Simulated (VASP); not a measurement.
# RbLuO2 (R-3m) in VASP: a series of runs

RbLuO2 is run at these levels: PBEsol; tasks: single point.

Program: VASP 6.6.1. These are calculated values, not measurements. Logs are shortened: lines on timing, memory, paths and dates and some standing lists are left out, and cuts for length are marked.

### 1 The cell of the first run

The structure is trigonal, space group R-3m (No. 166). The conventional cell has a = 3.408 Å, b = 3.408 Å, c = 19.464 Å, α = 90.00°, β = 90.00°, γ = 120.00°. Within 3.8 Å of Rb (site symmetry -3m) lie 6 O at 2.89 Å and 6 Rb at 3.41 Å and 6 Lu at 3.79 Å. Within 3.0 Å of Lu (site symmetry -3m) lie 6 O at 2.27 Å. Within 3.0 Å of O (site symmetry 3m) lie 3 Lu at 2.27 Å and 3 Rb at 2.89 Å and 3 O at 2.99 Å.

### 2 Single point, PBEsol

File INCAR:

```
SYSTEM = RbLuO2
ALGO = Normal
EDIFF = 1E-7
ENCUT = 520
GGA = PS
ISIF = 2
ISMEAR = 0
LASPH = .True.
LCHARG = .True.
LELF = .True.
LREAL = .False.
LVHAR = .True.
LWAVE = .False.
NBANDS = 31
NELM = 100
PREC = Accurate
SIGMA = 0.01
```

File KPOINTS:

```
k-points
0
Gamma
  8 8 8
  0 0 0
```

File POSCAR:

```
RbLuO2
1.0
    1.7038590935      0.9837235063      6.4880086297
   -1.7038590935      0.9837235063      6.4880086297
    0.0000000000     -1.9674470125      6.4880086297
Rb Lu O
1 1 2
Direct
    0.0000000000      0.0000000000      0.0000000000
    0.5000000000      0.5000000000      0.5000000000
    0.2244446629      0.2244446629      0.2244446629
    0.7755553371      0.7755553371      0.7755553371
```

Potentials or basis: VASP PAW PBE potentials, release 64 (Rb_sv, Lu, O).

Launch:

```bash
cat potpaw_PBE.64/Rb_sv/POTCAR potpaw_PBE.64/Lu/POTCAR potpaw_PBE.64/O/POTCAR > POTCAR
mpirun -np 1 vasp_std > vasp.out
```

OUTCAR:

```text
SYSTEM = RbLuO2
   EDIFF = 1E-7
   ENCUT = 520
   GGA = PS
   ISIF = 2
   ISMEAR = 0
   LASPH = .True.
   LREAL = .False.
   NELM = 100
   PREC = Accurate

 ion  position               nearest neighbor table
   1  0.000  0.000  0.000-   4 2.89   3 2.89   4 2.89   4 2.89   3 2.89   3 2.89   2 3.79   2 3.79
                             2 3.79   2 3.79   2 3.79   2 3.79
   2  0.500  0.500  0.500-   3 2.27   4 2.27   3 2.27   3 2.27   4 2.27   4 2.27   1 3.79   1 3.79
                             1 3.79   1 3.79   1 3.79   1 3.79
   3  0.224  0.224  0.224-   2 2.27   2 2.27   2 2.27   1 2.89   1 2.89   1 2.89
   4  0.776  0.776  0.776-   2 2.27   2 2.27   2 2.27   1 2.89   1 2.89   1 2.89

  LATTYP: Found a trigonal (rhomboedric) cell.
 ALAT       =     6.7797569076
 COS(alpha) =     0.8736808764

  Lattice vectors:

 A1 = (   1.7038590935,   0.9837235063,   6.4880086297)
 A2 = (  -1.7038590935,   0.9837235063,   6.4880086297)
 A3 = (   0.0000000000,  -1.9674470125,   6.4880086297)

Analysis of symmetry for initial positions (statically):
=====================================================================
 Subroutine PRICEL returns:
 Original cell was already a primitive cell.

 Routine SETGRP: Setting up the symmetry group for a
 trigonal (rhombohedral) supercell.

 Subroutine GETGRP returns: Found 12 space group operations
 (whereof 12 operations were pure point group operations)
 out of a pool of 12 trial point group operations.

The static configuration has the point symmetry D_3d.

Analysis of symmetry for dynamics (positions and initial velocities):
=====================================================================
 Subroutine PRICEL returns:
 Original cell was already a primitive cell.

 Routine SETGRP: Setting up the symmetry group for a
 trigonal (rhombohedral) supercell.

 Subroutine GETGRP returns: Found 12 space group operations
 (whereof 12 operations were pure point group operations)
 out of a pool of 12 trial point group operations.

The dynamic configuration has the point symmetry D_3d.

 Subroutine INISYM returns: Found 12 space group operations
 (whereof 12 operations are pure point group operations),
 and found     1 'primitive' translations

----------------------------------------------------------------------------------------

                                     Primitive cell

  volume of cell :      65.2483

  direct lattice vectors                    reciprocal lattice vectors
     1.703859093  0.983723506  6.488008630     0.293451496  0.169424300  0.051376833
    -1.703859093  0.983723506  6.488008630    -0.293451496  0.169424300  0.051376833
     0.000000000 -1.967447013  6.488008630     0.000000000 -0.338848600  0.051376833

  length of vectors
     6.779756908  6.779756908  6.779756908     0.342721393  0.342721393  0.342721393

  position of ions in fractional coordinates (direct lattice)
     0.000000000  0.000000000  0.000000000
     0.500000000  0.500000000  0.500000000
     0.224444663  0.224444663  0.224444663
     0.775555337  0.775555337  0.775555337

  ion indices of the primitive-cell ions
   primitive index   ion index
                 1           1
                 2           2
                 3           3
                 4           4

----------------------------------------------------------------------------------------

 KPOINTS: k-points

Automatic generation of k-mesh.
 Grid dimensions read from file:
 generate k-points for:    8    8    8

 Generating k-lattice:

  Cartesian coordinates                     Fractional coordinates (reciprocal lattice)
     0.036681437  0.021178038  0.006422104     0.125000000  0.000000000  0.000000000
    -0.036681437  0.021178038  0.006422104     0.000000000  0.125000000  0.000000000
     0.000000000 -0.042356075  0.006422104    -0.000000000 -0.000000000  0.125000000

  Length of vectors
     0.042840174  0.042840174  0.042840174

  Shift w.r.t. Gamma in fractional coordinates (k-lattice)
     0.000000000  0.000000000  0.000000000

 Subroutine IBZKPT returns following result:
 ===========================================

 Found     65 irreducible k-points:

 Following reciprocal coordinates:
            Coordinates               Weight
  0.000000  0.000000  0.000000      1.000000
  0.125000 -0.000000  0.000000      6.000000
  0.250000 -0.000000  0.000000      6.000000
  0.375000 -0.000000  0.000000      6.000000
  0.500000 -0.000000  0.000000      3.000000
  0.125000  0.125000  0.000000      6.000000
[... 16 lines left out ...]
  0.250000  0.125000  0.125000      6.000000
  0.375000  0.125000  0.125000      6.000000
 [... further k-points ...]
   k-points           NKPTS =     65   k-points in BZ     NKDIM =     65   number of bands    NBANDS=     31
   number of dos      NEDOS =    301   number of ions     NIONS =      4
   total plane-waves  NPLWV = 125000
   dimension x,y,z NGX =    50 NGY =   50 NGZ =   50
   dimension x,y,z NGXF=   100 NGYF=  100 NGZF=  100
   ions per type =               1   1   2
   NGX,Y,Z   is equivalent  to a cutoff of  12.26, 12.26, 12.26 a.u.
   NGXF,Y,Z  is equivalent  to a cutoff of  24.52, 24.52, 24.52 a.u.
 SYSTEM =  RbLuO2
   PREC   = accura    normal or accurate (medium, high low for compatibility)
   ISTART =      0    job   : 0-new  1-cont  2-samecut
   ICHARG =      2    charge: 1-file 2-atom 10-const
   ISPIN  =      1    spin polarized calculation?
   LNONCOLLINEAR =      F non collinear calculations
   LSORBIT =      F    spin-orbit coupling
   LASPH  =      T    aspherical Exc in radial PAW
   ENCUT  =  520.0 eV  38.22 Ry    6.18 a.u.  12.61 12.61 12.61*2*pi/ulx,y,z
   NELM   =    100;   NELMIN=  2; NELMDL= -5     # of ELM steps
   EDIFF  = 0.1E-06   stopping-criterion for ELM
   LREAL  =      F    real-space projection
   EDIFFG = 0.1E-05   stopping-criterion for IOM
   NSW    =      0    number of steps for IOM
   IBRION =     -1    ionic relax: 0-MD 1-quasi-New 2-CG
   NFREE  =      0    steps in history (QN), initial steepest desc. (CG)
   ISIF   =      2    stress and relaxation
   ISYM   =      2    0-nonsym 1-usesym 2-fastsym
   POTIM  = 0.5000    time-step for ionic-motion
   TEBEG  =    0.0;   TEEND  =   0.0 temperature during run
   PSTRESS=    0.0 pullay stress
   NELECT =      46.0000    total number of electrons
   NUPDOWN=      -1.0000    fix difference up-down
   EMIN   =  10.00;   EMAX   =-10.00  energy-range for DOS
   EFERMI =   0.00;   METHOD = LEGACY
   ISMEAR =     0;   SIGMA  =   0.01  broadening in eV -4-tet -1-fermi 0-gaus
   EFERMI_NEDOS =   21; number of points for ismear=-14 and -15
   IALGO  =     38    algorithm
   IMIX   =      4    mixing-type and parameters
     AMIX     =   0.40;   BMIX     =  1.00
     AMIX_MAG =   1.60;   BMIX_MAG =  1.00
  volume/ion in A,a.u.               =      16.31       110.08
  Fermi-wavevector in a.u.,A,eV,Ry     =   1.457038  2.753403 28.884634  2.122961
  Thomas-Fermi vector in A             =   2.573886
   LORBIT       =      0    0 simple, 1 ext, 2 COOP (PROOUT), +10 PAW based schemes
   GGA     = PS    functional components
   LHFCALC =     F    Hartree Fock is set to
   AEXX    =    0.0000 exact exchange contribution
   IVDW    =     0    specifies the selected vdW correction
   LEPSILON=     F    determine dielectric tensor
   LRPA    =     F    only Hartree local field effects (RPA)
 non-spin polarized calculation
 Gauss-broadening in eV      SIGMA  =   0.01
  energy-cutoff  :      520.00
  volume of cell :       65.25
 maximum number of plane-waves:      1776
   NGX = 25   NGY = 25   NGZ = 25

 number of electron      45.9999996 magnetization

 Free energy of the ion-electron system (eV)
  ---------------------------------------------------
  ext. energy  EPLUGINS =         0.00000000
  ---------------------------------------------------
  free energy    TOTEN  =       -27.34615319 eV

  energy without entropy =      -27.34615319  energy(sigma->0) =      -27.34615319

 E-fermi :   1.4043     XC(G=0): -10.7451

 val. band max:        1.3002149121   @ k =   0.0000   0.0000   0.0000
 cond. band min:       4.5278553531   @ k =   0.5000   0.5000   0.0000
 fundamental gap:      3.2276404410
 Fermi energy:         1.4042757536

 k-point     1 :       0.0000    0.0000    0.0000
  band No.  band energies     occupation
      1     -51.9499      2.00000
      2     -24.7823      2.00000
      3     -23.0211      2.00000
      4     -22.4585      2.00000
      5     -22.4585      2.00000
      6     -14.9138      2.00000
[... 23 lines left out ...]
     30       9.5732      0.00000
     31       9.5732      0.00000

 k-point     2 :       0.1250   -0.0000    0.0000
  band No.  band energies     occupation
      1     -51.9457      2.00000
      2     -24.7377      2.00000
      3     -22.9914      2.00000
      4     -22.5775      2.00000
      5     -22.4780      2.00000
      6     -14.7576      2.00000
[... 23 lines left out ...]
     30      10.0253      0.00000
     31      10.1811      0.00000

 k-point     3 :       0.2500   -0.0000    0.0000
  band No.  band energies     occupation
      1     -51.9356      2.00000
      2     -24.6272      2.00000
      3     -22.9293      2.00000
      4     -22.8356      2.00000
      5     -22.5245      2.00000
      6     -14.4550      2.00000
[... 23 lines left out ...]
     30       9.7333      0.00000
     31      11.2081      0.00000

 k-point     4 :       0.3750   -0.0000    0.0000
  band No.  band energies     occupation
      1     -51.9254      2.00000
      2     -24.5123      2.00000
      3     -23.1057      2.00000
      4     -22.8320      2.00000
      5     -22.5704      2.00000
      6     -14.5044      2.00000
[... 23 lines left out ...]
     30      10.6981      0.00000
     31      11.5247      0.00000

 k-point     5 :       0.5000   -0.0000    0.0000
  band No.  band energies     occupation
      1     -51.9212      2.00000
      2     -24.4634      2.00000
      3     -23.2024      2.00000
      4     -22.8010      2.00000
      5     -22.5893      2.00000
      6     -14.5815      2.00000
[... 23 lines left out ...]
     30      10.7963      0.00000
     31      11.7145      0.00000
[... 542 lines left out ...]
     30      11.7955      0.00000
     31      11.8494      0.00000

 k-point    22 :       0.1250    0.1250    0.1250
  band No.  band energies     occupation
      1     -51.9499      2.00000
      2     -24.7834      2.00000
      3     -23.0191      2.00000
      4     -22.4586      2.00000
      5     -22.4586      2.00000
      6     -14.9340      2.00000
[... 23 lines left out ...]
     30       9.5596      0.00000
     31       9.5596      0.00000

 k-point    23 :       0.2500    0.1250    0.1250
  band No.  band energies     occupation
      1     -51.9457      2.00000
      2     -24.7391      2.00000
      3     -22.9887      2.00000
      4     -22.5776      2.00000
      5     -22.4780      2.00000
      6     -14.7832      2.00000
[... 23 lines left out ...]
     30       9.8939      0.00000
     31       9.9677      0.00000

 k-point    24 :       0.3750    0.1250    0.1250
  band No.  band energies     occupation
      1     -51.9356      2.00000
      2     -24.6281      2.00000
      3     -22.9281      2.00000
      4     -22.8352      2.00000
      5     -22.5245      2.00000
      6     -14.4556      2.00000
[... 23 lines left out ...]
     30       9.5402      0.00000
     31      11.1175      0.00000

 [... further k-points ...]

------------------------ aborting loop because EDIFF is reached ----------------------------------------

  FORCE on cell =-STRESS in cart. coord.  units (eV):
  Direction    XX          YY          ZZ          XY          YZ          ZX
  --------------------------------------------------------------------------------------
  -------------------------------------------------------------------------------------
  Total       -0.5449737     -0.5449737     -0.6243700      0.0000000     -0.0000000      0.0000000
  in kB      -13.3818679    -13.3818679    -15.3314492      0.0000000     -0.0000000      0.0000000
  external PRESSURE =     -14.0317283 kB  Pullay stress =       0.0000000 kB

 VOLUME and BASIS-vectors are now :
 -----------------------------------------------------------------------------
  energy-cutoff  :      520.00
  volume of cell :       65.25
      direct lattice vectors                 reciprocal lattice vectors
     1.703859093  0.983723506  6.488008630     0.293451496  0.169424300  0.051376833
    -1.703859093  0.983723506  6.488008630    -0.293451496  0.169424300  0.051376833
     0.000000000 -1.967447013  6.488008630     0.000000000 -0.338848600  0.051376833

 POSITION                                       TOTAL-FORCE (eV/Angst)
 -----------------------------------------------------------------------------------
      0.00000      0.00000      0.00000         0.000000      0.000000     -0.000000
      0.00000      0.00000      9.73201         0.000000      0.000000     -0.000000
      0.00000      0.00000      4.36860         0.000000      0.000000      0.052665
      0.00000      0.00000     15.09543         0.000000     -0.000000     -0.052665
 -----------------------------------------------------------------------------------
    total drift:                                0.000000      0.000000      0.000000

  FREE ENERGIE OF THE ION-ELECTRON SYSTEM (eV)
  ---------------------------------------------------
  free  energy   TOTEN  =       -27.3461531864 eV

  energy  without entropy=      -27.3461531864  energy(sigma->0) =      -27.34615319
```

Wall time 4.9 min (1 thread of Intel Xeon 6975P-C (Granite Rapids), shared host); peak memory 0.45 GiB.

What came out:

- Free energy: -27.3462 eV
- Pressure: -1.4 GPa
- Largest force: 0.053 eV/Å
- Band gap on the k mesh: 3.23 eV, indirect (least direct gap 3.28 eV)

Forces in eV/Å, atoms in the order of the input:
```
Rb   0.000  0.000  0.000
Lu   0.000  0.000  0.000
O    0.000  0.000  0.053
O    0.000  0.000 -0.053
```

Caveat: the PAW data sets were made with another functional, which shifts forces and pressure a little; spin-orbit coupling is left out, which moves the levels of the heavy elements. A k mesh can miss the band edges.

(Part 1 of 2 ends here.)
